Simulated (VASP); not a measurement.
Wanted: the native input for a VASP 6.6.1 run.

```
Task                   : relaxation of cell and atoms
Functional             : PBEsol
Potentials or basis    : VASP PAW PBE potentials, release 64 (Ir)
Cutoff                 : 600 eV
k mesh                 : 12 × 12 × 12
Occupations            : fermi-dirac, width 0.05 eV
Spin                   : no spin polarisation
Target pressure        : 10 GPa
Dipole correction      : no
Further INCAR settings : ALGO = Fast; EDIFF = 1e-06; IBRION = 2; EDIFFG = -0.01; NSW = 60; ISIF = 3
Target pressure        : 10 GPa
```

The structure of Ir lies in POSCAR:

```
Ir
1.0
    0.0000000000      1.9156000000      1.9156000000
    1.9156000000      0.0000000000      1.9156000000
    1.9156000000      1.9156000000      0.0000000000
Ir
1
Direct
    0.0000000000      0.0000000000      0.0000000000
```

The input as run:

INCAR

```
SYSTEM = Ir
ALGO     = Fast           ! electronic algorithm
EDIFF    = 1E-6           ! SCF threshold, eV
EDIFFG   = -0.01          ! ionic threshold
ENCUT    = 600            ! plane-wave cutoff, eV
GGA      = PS             ! functional
IBRION   = 2              ! ionic algorithm
ISIF     = 3              ! what is computed and relaxed
ISMEAR   = -1             ! smearing method
LASPH    = .TRUE.         ! aspherical terms in the spheres
LCHARG   = .FALSE.        ! write CHGCAR
LREAL    = .FALSE.        ! projectors in reciprocal space
LWAVE    = .FALSE.        ! write WAVECAR
NELM     = 80             ! most SCF steps
NSW      = 60             ! ionic steps
PREC     = Accurate       ! precision mode
PSTRESS  = 100.0        
SIGMA    = 0.05           ! smearing width, eV
```

KPOINTS

```
k-points
0
G
  12 12 12
  0 0 0
```

Potentials or basis: VASP PAW PBE potentials, release 64 (Ir).

Run with:

```bash
$ cat potpaw_PBE.64/Ir/POTCAR > POTCAR
$ mpirun -np 1 vasp_std > vasp.out
```

It gave:

The relaxed volume is 13.74 Å³/atom. The relaxed cell is a = 2.688 Å, b = 2.688 Å, c = 2.688 Å, α = 60.00°, β = 60.00°, γ = 60.00°. The space group after relaxing (to 0.05 Å) is Fm-3m (No. 225) and the energy change on relaxing (the enthalpy is what falls) is +10.1 meV/atom. The ionic steps are 4, the pressure after relaxing is 9.9 GPa and the band gap on the k mesh is none (metal or under the smearing width).

Caveat: the cell is relaxed towards a set pressure, so the enthalpy falls and the energy may rise; the PAW data sets were made with another functional, which shifts forces and pressure a little.

It took 16 s on 1 thread of Intel(R) Xeon(R) 6975P-C (Granite Rapids) (shared host), peak memory 0.16 GiB.
